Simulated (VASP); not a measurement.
# La16N8Cl23 (a cell with a defect) in VASP: single point with PBEsol

Aim: the single point of La16N8Cl23 (a cell with a defect) with PBEsol.

Everything below comes from runs of VASP 6.6.1. Logs are shortened: lines on timing, memory, paths and dates and some standing lists are left out, and cuts for length are marked.

### Step 1. The cell of the first run

The cell holds a defect, 47 atoms: a = 14.985 Å, b = 9.137 Å, c = 15.308 Å, α = 70.52°, β = 35.09°, γ = 74.39°.

### Step 2. Single point, PBEsol, collinear spin

Contents of INCAR:

```
SYSTEM = La16N8Cl23
ALGO = Normal
EDIFF = 1E-6
ENCUT = 520
GGA = PS
ISIF = 2
ISMEAR = -1
ISPIN = 2
LASPH = .True.
LCHARG = .True.
LELF = .True.
LMAXMIX = 6
LORBIT = 11
LREAL = Auto
LVHAR = .True.
LWAVE = .False.
MAGMOM = 0 0.02 0 0.02 0.01 0.01 0.01 0.02 0.01 0.01 0.02 0.01 0 0.04 0 0.01 0 0 0 0 0 0 0 0 0 0 0 0 0 0 0 0 0.01 0 0.01 0 0 0 0 0 0 0 0 0 0 0 0
NBANDS = 222
NELM = 150
NUPDOWN = 1.0
PREC = Accurate
SIGMA = 0.01
```

Contents of KPOINTS:

```
k-points
0
Gamma
  1 1 1
  0 0 0
```

Contents of POSCAR:

```
La16N8Cl23
1.0
    0.0000000000     13.7004965108      6.0696297866
    6.8292423933      0.0000000000      6.0696297866
    6.8292423933     13.7004965108      0.0000000000
La N Cl
16 8 23
Direct
    0.1370604129      0.8584957126      0.4596973089
    0.3745820089      0.1068034243      0.7156210690
    0.6333822856      0.3631607738      0.9594427847
    0.8893030519      0.6209532514      0.2019667688
    0.1054439272      0.3824446940      0.7982521087
    0.3645189009      0.6365616700      0.0407177100
    0.6057933298      0.8813716208      0.2987840116
    0.8681731626      0.1334317633      0.5431835621
    0.0330663977      0.9628758573      0.8664741680
    0.2862435042      0.2026810735      0.1194995854
    0.5430829388      0.4541081828      0.3649223517
    0.7921887554      0.7086078249      0.6128292633
    0.2102464349      0.2945642524      0.3847875924
    0.4379848693      0.5467345140      0.6496843341
    0.7083079309      0.7929543656      0.8864375874
    0.9500617803      0.0362645652      0.1437013738
    0.1170988145      0.1236730849      0.8813702323
    0.3711895151      0.3774089487      0.1245049363
    0.6239893713      0.6163496498      0.3832503877
    0.8766815712      0.8733300128      0.6242915497
    0.1268006511      0.1215157244      0.3769940540
    0.3740275744      0.3700732810      0.6282541226
    0.6224866840      0.6278498427      0.8754918430
    0.8681036395      0.8761998468      0.1272782047
    0.1210277456      0.6282877874      0.3710236999
    0.3664133189      0.8734379943      0.6297963036
    0.6190145658      0.1294923935      0.8741701323
    0.8792450486      0.3644047530      0.1381033235
    0.1108699096      0.6306027102      0.8738251265
    0.3765894008      0.8719026279      0.1263346861
    0.6193498911      0.1220011467      0.3792878233
    0.8780760467      0.3722738246      0.6288057601
    0.0241591386      0.4192371719      0.2727795107
    0.3135161425      0.6936321802      0.4940219833
    0.5891659682      0.9784311735      0.7034666960
    0.8073375972      0.2044945592      0.9964373638
    0.1952545008      0.8052099189     -0.0013485377
    0.4479753877      0.0616210921      0.2482184894
    0.9465293447      0.5617125683      0.7493368265
   -0.0081468766      0.9894555856      0.7028790569
    0.2787955157      0.2581010578      0.9204703924
    0.4944689136      0.4886365850      0.2013037690
    0.7729806814      0.7577761973      0.4243760150
    0.2386588373      0.2465928924      0.5656981822
    0.5118575759      0.5224710242      0.7861032234
    0.7352943465      0.7418138985      0.0698007042
    1.0052982102      0.0197068850      0.2962896656
```

Potentials or basis: VASP PAW PBE potentials, release 64 (La, N, Cl).

Command:

```sh
$ cat potpaw_PBE.64/La/POTCAR potpaw_PBE.64/N/POTCAR potpaw_PBE.64/Cl/POTCAR > POTCAR
$ mpirun -np 1 vasp_gam > vasp.out
```

OUTCAR:

```text
SYSTEM = La16N8Cl23
   EDIFF = 1E-6
   ENCUT = 520
   GGA = PS
   ISIF = 2
   ISMEAR = -1
   ISPIN = 2
   LASPH = .True.
   LORBIT = 11
   LREAL = Auto
   NELM = 150
   NUPDOWN = 1.0
   PREC = Accurate

 ion  position               nearest neighbor table
   1  0.137  0.858  0.460-  20 2.33  21 2.34  40 2.89  30 2.96  25 3.01  34 3.02   8 3.53
   2  0.375  0.107  0.716-  17 2.30  22 2.33  41 2.87  26 2.93  31 2.98  35 2.98   5 3.54
   3  0.633  0.363  0.959-  18 2.35  23 2.36  42 2.88  32 2.93  27 2.98  36 3.01   6 3.53
   4  0.889  0.621  0.202-  24 2.29  19 2.34  43 2.85  28 2.90  29 2.97  33 2.98   7 3.54
   5  0.105  0.382  0.798-  17 2.32  22 2.41  44 2.86  29 2.91  39 2.99  28 3.07   2 3.54
   6  0.365  0.637  0.041-  23 2.31  18 2.31  45 2.92  25 2.93  30 2.98  37 3.02   3 3.53
   7  0.606  0.881  0.299-  24 2.33  19 2.40  46 2.86  26 2.95  31 2.98  38 2.99   4 3.54
   8  0.868  0.133  0.543-  21 2.31  20 2.31  47 2.89  27 2.93  32 2.98  35 3.10  33 3.11   1 3.53
[... 28 lines left out ...]
  34  0.314  0.694  0.494-  11 2.87   1 3.02
  35  0.589  0.978  0.703-  12 2.93   2 2.98   8 3.10
  36  0.807  0.204  0.996-   9 2.86   3 3.01
  37  0.195  0.805  0.999-  16 2.91   6 3.02
  38  0.448  0.062  0.248-  13 2.88   7 2.99
  39  0.947  0.562  0.749-  15 2.87   5 2.99
  40  0.992  0.989  0.703-   1 2.89   9 2.96
  41  0.279  0.258  0.920-   2 2.87  10 3.01  14 3.12
  42  0.494  0.489  0.201-   3 2.88  11 3.04
  43  0.773  0.758  0.424-   4 2.85  12 3.01  16 3.11
  44  0.239  0.247  0.566-   5 2.86  13 3.01
  45  0.512  0.522  0.786-   6 2.92  14 3.00
  46  0.735  0.742  0.070-   7 2.86  15 3.02
  47  0.005  0.020  0.296-   8 2.89  16 3.00  10 3.16

  LATTYP: Found a face centered orthorhombic cell.
 ALAT       =    12.1392595732
 B/A-ratio  =     1.1251497428
 C/A-ratio  =     2.2572211144

  Lattice vectors:

 A1 = (   6.8292423933,  13.7004965108,   0.0000000000)
 A2 = (   0.0000000000,  13.7004965108,   6.0696297866)
 A3 = (   6.8292423933,   0.0000000000,   6.0696297866)

Analysis of symmetry for initial positions (statically):
=====================================================================
 Subroutine PRICEL returns:
 Original cell was already a primitive cell.

 Routine SETGRP: Setting up the symmetry group for a
 face centered orthorhombic supercell.

 Subroutine GETGRP returns: Found  1 space group operations
 (whereof  1 operations were pure point group operations)
 out of a pool of  8 trial point group operations.

The static configuration has the point symmetry C_1 .

Analysis of symmetry for dynamics (positions and initial velocities):
=====================================================================
 Subroutine PRICEL returns:
 Original cell was already a primitive cell.

 Routine SETGRP: Setting up the symmetry group for a
 face centered orthorhombic supercell.

 Subroutine GETGRP returns: Found  1 space group operations
 (whereof  1 operations were pure point group operations)
 out of a pool of  8 trial point group operations.

The dynamic configuration has the point symmetry C_1 .

Analysis of structural, dynamic, and magnetic symmetry:
=====================================================================
 Subroutine PRICEL returns:
 Original cell was already a primitive cell.

 Routine SETGRP: Setting up the symmetry group for a
 face centered orthorhombic supercell.

 Subroutine GETGRP returns: Found  1 space group operations
 (whereof  1 operations were pure point group operations)
 out of a pool of  8 trial point group operations.

The overall configuration has the point symmetry C_1 .

 Subroutine INISYM returns: Found  1 space group operations
 (whereof  1 operations are pure point group operations),
 and found     1 'primitive' translations

----------------------------------------------------------------------------------------

                                     Primitive cell

  volume of cell :    1135.7978

  direct lattice vectors                    reciprocal lattice vectors
     0.000000000 13.700496511  6.069629787    -0.073214563  0.036495028  0.082377347
     6.829242393  0.000000000  6.069629787     0.073214563 -0.036495028  0.082377347
     6.829242393 13.700496511  0.000000000     0.073214563  0.036495028 -0.082377347
[... 140 lines left out ...]
 SYSTEM =  La16N8Cl23
   PREC   = accura    normal or accurate (medium, high low for compatibility)
   ISTART =      0    job   : 0-new  1-cont  2-samecut
   ICHARG =      2    charge: 1-file 2-atom 10-const
   ISPIN  =      2    spin polarized calculation?
   LNONCOLLINEAR =      F non collinear calculations
   LSORBIT =      F    spin-orbit coupling
   LASPH  =      T    aspherical Exc in radial PAW
   ENCUT  =  520.0 eV  38.22 Ry    6.18 a.u.  27.86 16.99 28.46*2*pi/ulx,y,z
   NELM   =    150;   NELMIN=  2; NELMDL= -5     # of ELM steps
   EDIFF  = 0.1E-05   stopping-criterion for ELM
   LREAL  =      T    real-space projection
   EDIFFG = 0.1E-04   stopping-criterion for IOM
   NSW    =      0    number of steps for IOM
   IBRION =     -1    ionic relax: 0-MD 1-quasi-New 2-CG
   NFREE  =      0    steps in history (QN), initial steepest desc. (CG)
   ISIF   =      2    stress and relaxation
   ISYM   =      2    0-nonsym 1-usesym 2-fastsym
   POTIM  = 0.5000    time-step for ionic-motion
   TEBEG  =    0.0;   TEEND  =   0.0 temperature during run
   PSTRESS=    0.0 pullay stress
   NELECT =     377.0000    total number of electrons
   NUPDOWN=       1.0000    fix difference up-down
   EMIN   =  10.00;   EMAX   =-10.00  energy-range for DOS
   EFERMI =   0.00;   METHOD = LEGACY
   ISMEAR =    -1;   SIGMA  =   0.01  broadening in eV -4-tet -1-fermi 0-gaus
   EFERMI_NEDOS =   21; number of points for ismear=-14 and -15
   IALGO  =     38    algorithm
   IMIX   =      4    mixing-type and parameters
     AMIX     =   0.40;   BMIX     =  1.00
     AMIX_MAG =   1.60;   BMIX_MAG =  1.00
  volume/ion in A,a.u.               =      24.17       163.08
  Fermi-wavevector in a.u.,A,eV,Ry     =   1.133500  2.142005 17.481074  1.284823
  Thomas-Fermi vector in A             =   2.270203
   LORBIT       =     11    0 simple, 1 ext, 2 COOP (PROOUT), +10 PAW based schemes
   GGA     = PS    functional components
   LHFCALC =     F    Hartree Fock is set to
   AEXX    =    0.0000 exact exchange contribution
   IVDW    =     0    specifies the selected vdW correction
   LEPSILON=     F    determine dielectric tensor
   LRPA    =     F    only Hartree local field effects (RPA)
 spin polarized calculation
  energy-cutoff  :      520.00
  volume of cell :     1135.80
 maximum number of plane-waves:     15267
 NGX is ok and might be reduce to   112
   NGX = 55   NGY = 33   NGZ = 57

 number of electron     376.9999996 magnetization       1.0001341

 Free energy of the ion-electron system (eV)
  ---------------------------------------------------
  ext. energy  EPLUGINS =         0.00000000
  ---------------------------------------------------
  free energy    TOTEN  =      -303.10110209 eV

  energy without entropy =     -303.10108777  energy(sigma->0) =     -303.10109493

 E-fermi :   4.6145     XC(G=0):  -9.4263

 val. band max:        7.4020220953   @ k =   0.0000   0.0000   0.0000
 cond. band min:       7.5940789011   @ k =   0.0000   0.0000   0.0000
 fundamental gap:      0.1920568058
 Fermi energy:         7.4980488342

 spin component 1

 k-point     1 :       0.0000    0.0000    0.0000
  band No.  band energies     occupation
      1     -26.5073      1.00000
      2     -26.4522      1.00000
      3     -26.4442      1.00000
      4     -26.4045      1.00000
      5     -26.3484      1.00000
      6     -26.3246      1.00000
[... 192 lines left out ...]
    199       8.1599      0.00000
    200       8.1652      0.00000
 Fermi energy:         4.6144987938

 spin component 2

 k-point     1 :       0.0000    0.0000    0.0000
  band No.  band energies     occupation
      1     -26.5046      1.00000
      2     -26.4491      1.00000
      3     -26.4417      1.00000
      4     -26.4015      1.00000
      5     -26.3395      1.00000
      6     -26.3165      1.00000
[... 192 lines left out ...]
    199       8.1736      0.00000
    200       8.1775      0.00000
 [bands above 200 left out]

------------------------ aborting loop because EDIFF is reached ----------------------------------------

  FORCE on cell =-STRESS in cart. coord.  units (eV):
  Direction    XX          YY          ZZ          XY          YZ          ZX
  --------------------------------------------------------------------------------------
  -------------------------------------------------------------------------------------
  Total        5.1286895     -2.4156082      6.2240592     -0.6886763      0.1406403      0.5683379
  in kB        7.2346239     -3.4075014      8.7797726     -0.9714595      0.1983898      0.8017080
  external PRESSURE =       4.2022984 kB  Pullay stress =       0.0000000 kB

 VOLUME and BASIS-vectors are now :
 -----------------------------------------------------------------------------
  energy-cutoff  :      520.00
  volume of cell :     1135.80
      direct lattice vectors                 reciprocal lattice vectors
     0.000000000 13.700496511  6.069629787    -0.073214563  0.036495028  0.082377347
     6.829242393  0.000000000  6.069629787     0.073214563 -0.036495028  0.082377347
     6.829242393 13.700496511  0.000000000     0.073214563  0.036495028 -0.082377347

 POSITION                                       TOTAL-FORCE (eV/Angst)
 -----------------------------------------------------------------------------------
      9.00226      8.17588      6.04266         0.072244     -0.093941      0.001129
      5.61654     14.93632      2.92183        -0.049373      0.245073      0.600742
      9.03238     21.82249      6.04865         0.033917     -0.090459      0.003095
      5.61992     14.95094      9.16670        -0.052251      0.267236     -0.652950
      8.06326     12.38108      2.96130        -0.087768      0.385557      0.135378
      4.62531      5.55194      6.07619        -0.106730     -0.193139      0.011614
[... 39 lines left out ...]
      5.54271     11.03020      8.96550        -0.039615     -0.112448      0.027586
      2.15802      4.13190      0.15177        -0.061743      0.090978      0.006757
 -----------------------------------------------------------------------------------
    total drift:                                0.003093      0.000972     -0.001116

  FREE ENERGIE OF THE ION-ELECTRON SYSTEM (eV)
  ---------------------------------------------------
  free  energy   TOTEN  =      -303.1011020899 eV

  energy  without entropy=     -303.1010877650  energy(sigma->0) =     -303.10109493

 total charge

# of ion       s       p       d       f       tot
--------------------------------------------------
    1        2.034   5.642   0.700   0.226   8.602
    2        2.039   5.641   0.741   0.234   8.654
    3        2.034   5.646   0.689   0.218   8.587
    4        2.039   5.641   0.744   0.233   8.657
    5        2.034   5.644   0.697   0.221   8.597
    6        2.040   5.637   0.733   0.232   8.641
[... 39 lines left out ...]
   46        1.585   3.529   0.000   0.000   5.114
   47        1.585   3.529   0.000   0.000   5.114
--------------------------------------------------
tot         79.197 191.084  11.359   3.629 285.270

 magnetization (x)

# of ion       s       p       d       f       tot
--------------------------------------------------
    1        0.000   0.000   0.002   0.003   0.006
    2        0.002  -0.000   0.030   0.011   0.043
    3        0.000  -0.000   0.002   0.001   0.003
    4        0.002  -0.000   0.033   0.010   0.045
    5        0.002  -0.000   0.008   0.005   0.015
    6        0.003  -0.000   0.004   0.006   0.012
[... 39 lines left out ...]
   46        0.000  -0.000   0.000   0.000  -0.000
   47        0.000  -0.000   0.000   0.000   0.000
--------------------------------------------------
tot          0.041  -0.023   0.201   0.105   0.323
```

Wall time 48 min (1 thread of AMD EPYC 7R13 (Zen 3), shared host); peak memory 2.3 GiB.

What came out:

```yaml
Free_energy: -303.1011 eV
Pressure: 0.4 GPa
Largest_force: 0.932 eV/Å
Net_moment: 1.00 μB per cell
Site_moments: La +0.01, +0.04, +0.00, +0.02, +0.09 (each value once); N -0.00, +0.00, -0.01 (each value once); Cl +0.00, -0.00 (each value once) μB
Valence_electrons_inside_the_program's_atomic_spheres: La 8.60, 8.65, 8.59, 8.66, 8.64, 8.62, 8.61 (each value once); N 3.70, 3.69, 3.67, 3.68 (each value once); Cl 5.15, 5.16, 5.11, 5.12 (each value once)
```

Forces in eV/Å, atoms in the order of the input:
```
La   0.072 -0.094  0.001
La  -0.049  0.245  0.601
La   0.034 -0.090  0.003
La  -0.052  0.267 -0.653
La  -0.088  0.386  0.135
La  -0.107 -0.193  0.012
La  -0.116  0.378 -0.130
La   0.301 -0.704  0.010
La   0.032  0.325 -0.015
La   0.109 -0.252  0.013
La   0.205  0.707  0.005
La   0.110 -0.257 -0.052
La  -0.081 -0.115 -0.039
La  -0.878  0.307  0.053
La  -0.085 -0.113  0.035
La   0.108 -0.093  0.026
N    0.093 -0.194 -0.184
N    0.002  0.178  0.030
N    0.187 -0.666  0.230
N   -0.089  0.255 -0.134
N   -0.096  0.267  0.131
N    0.169 -0.581 -0.216
N    0.018  0.193 -0.033
N    0.120 -0.186  0.201
Cl  -0.008  0.040  0.005
Cl   0.112 -0.073  0.005
Cl   0.022  0.062 -0.010
Cl  -0.109 -0.076 -0.013
Cl   0.116 -0.077 -0.009
Cl  -0.010  0.037 -0.003
Cl  -0.090 -0.062  0.012
Cl   0.018  0.058  0.010
Cl  -0.159  0.167  0.194
Cl   0.070 -0.176 -0.004
Cl  -0.147  0.178 -0.187
Cl   0.017 -0.114 -0.009
Cl  -0.005  0.057 -0.002
Cl   0.019 -0.039  0.006
Cl   0.015 -0.036 -0.001
Cl  -0.011 -0.025 -0.001
Cl   0.105  0.078 -0.169
Cl  -0.020 -0.051 -0.003
Cl   0.071  0.041  0.111
Cl  -0.043 -0.108 -0.017
Cl   0.219  0.171  0.022
Cl  -0.040 -0.112  0.028
Cl  -0.062  0.091  0.007
```

Caveat: the k points lie up to 0.73 Å⁻¹ apart; the PAW data sets were made with another functional, which shifts forces and pressure a little; spin-orbit coupling is left out, which moves the levels of the heavy elements; the total moment is fixed, so each spin has its own Fermi level and the state may be an excited one.
